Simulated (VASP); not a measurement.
The system is HfMg3.

```xyz
4
Lattice="3.0257 0.0000 0.0000 0.0000 5.0893 0.0000 0.0000 0.0000 5.7935" Properties=species:S:1:pos:R:3 pbc="T T T"
Hf    1.5129    0.0000    0.9263
Mg    1.5129    2.5447    4.9197
Mg    0.0000    2.5447    1.9284
Mg    0.0000    0.0000    3.8126
```

The cell comes from a database or a generator and needn't be the stable form of this composition.

| Item | Value |
| --- | --- |
| Program | VASP 6.6.1 |
| Task | relaxation of cell and atoms |
| Functional | PBEsol |
| Dispersion | D3 |
| Potentials or basis | VASP PAW PBE potentials, release 64 (Hf_pv, Mg) |
| Cutoff | 600 eV |
| k mesh | 9 × 5 × 5 |
| Occupations | methfessel-paxton, width 0.2 eV |
| Spin | no spin polarisation |

At the start: pressure -2.8 GPa; volume 22.30 Å³/atom.

Task: Where does the relaxation end?

Result: Over 14 steps the energy falls by 16.7 meV/atom and the volume is 21.03 Å³/atom (-5.7 %); space group Pmm2 (No. 25, to 0.05 Å).

Step by step:
```
step  energy change (eV)  largest force (eV/Å)  pressure (GPa)  volume (Å³)
   1              0.0000                0.0921           -2.85        89.21
   2             -0.0070                0.0897           -2.66        88.84
   3             -0.0524                0.1526            0.54        83.53
   4             -0.0536                0.1370            0.17        84.04
   5             -0.0548                0.1199            0.02        84.24
   6             -0.0597                0.0447           -0.34        84.65
   7             -0.0631                0.0733           -0.32        84.53
   8             -0.0645                0.0787           -0.08        84.14
   9             -0.0649                0.0691            0.08        83.92
  10             -0.0652                0.0556            0.18        83.79
  11             -0.0657                0.0332            0.25        83.72
  12             -0.0663                0.0071            0.21        83.82
  13             -0.0666                0.0080            0.08        84.02
  14             -0.0666                0.0044            0.01        84.12
```

Final structure:
```cif
data_structure
_symmetry_space_group_name_H-M 'P 1'
_symmetry_Int_Tables_number 1
_cell_length_a 2.9109
_cell_length_b 4.9990
_cell_length_c 5.7807
_cell_angle_alpha 90.000
_cell_angle_beta 90.000
_cell_angle_gamma 90.000
_cell_volume 84.12
loop_
_atom_site_label
_atom_site_type_symbol
_atom_site_fract_x
_atom_site_fract_y
_atom_site_fract_z
_atom_site_occupancy
Hf1 Hf 0.50000 0.00000 0.15276 1
Mg1 Mg 0.50000 0.50000 0.85414 1
Mg2 Mg 0.00000 0.50000 0.34392 1
Mg3 Mg 0.00000 0.00000 0.64919 1
```

Caveat: the PAW data sets were made with another functional, which shifts forces and pressure a little; pairwise dispersion overbinds metals, which lowers pressure and volume.

Timing: the PBEsol+D3 cell relaxation behind this (4 atoms in its input) took 13 min on one MPI rank of Intel Xeon Platinum 8259CL (Skylake/Cascade Lake). The host was shared, so the time is rough.
